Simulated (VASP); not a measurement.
A run of VASP 6.6.1:

Contents of INCAR:

```
SYSTEM = LiBH4
  PREC = Accurate
  ENCUT = 520
  EDIFF = 1E-8
  ISMEAR = -1
  SIGMA = 0.02
  LREAL = .False.
  LASPH = .True.
  NELM = 100
  ALGO = Normal
  ISIF = 2
  LWAVE = .False.
  LCHARG = .False.
  GGA = PE
  LEFG = .True.
  NBANDS = 22
```

File KPOINTS:

```
Automatic mesh
0
Gamma
  5 7 7
  0 0 0
```

The input POSCAR:

```
LiBH4
1.0
    6.4494000000      0.0000000000      0.0000000000
    0.0000000000      2.6535000000      2.6459500000
    0.0000000000     -2.6535000000      2.6459500000
Li B H
2 2 8
Direct
    0.0000000000      0.0000000000      0.0000000000
    0.5000000000      0.0000000000      0.0000000000
    0.2500000000      0.4849600000      0.0160000000
    0.7500000000      0.0160000000      0.4849600000
    0.2500000000      0.7549000000      0.1960200000
    0.7500000000      0.1960200000      0.7549000000
    0.0962400000      0.4722500000      0.8226300000
    0.9037600000      0.8226300000      0.4722500000
    0.4037600000      0.4722500000      0.8226300000
    0.5962400000      0.8226300000      0.4722500000
    0.2500000000      0.2508600000      0.2399000000
    0.7500000000      0.2399000000      0.2508600000
```

Potentials or basis: VASP PAW PBE potentials, release 64 (Li_sv, B, H).

Command:

```bash
$ cat potpaw_PBE.64/Li_sv/POTCAR potpaw_PBE.64/B/POTCAR potpaw_PBE.64/H/POTCAR > POTCAR
$ mpirun -np 1 vasp_std > vasp.out
```

Hardware: 1 thread of Intel(R) Xeon(R) 6975P-C (Granite Rapids), with other jobs on the host.

Question: Estimate the wall time of this run.

Answer: Run time: 36 s on 1 thread of Intel(R) Xeon(R) 6975P-C (Granite Rapids), on a shared host, peak memory 0.22 GiB. Counts: scf iterations 17, k points 48.
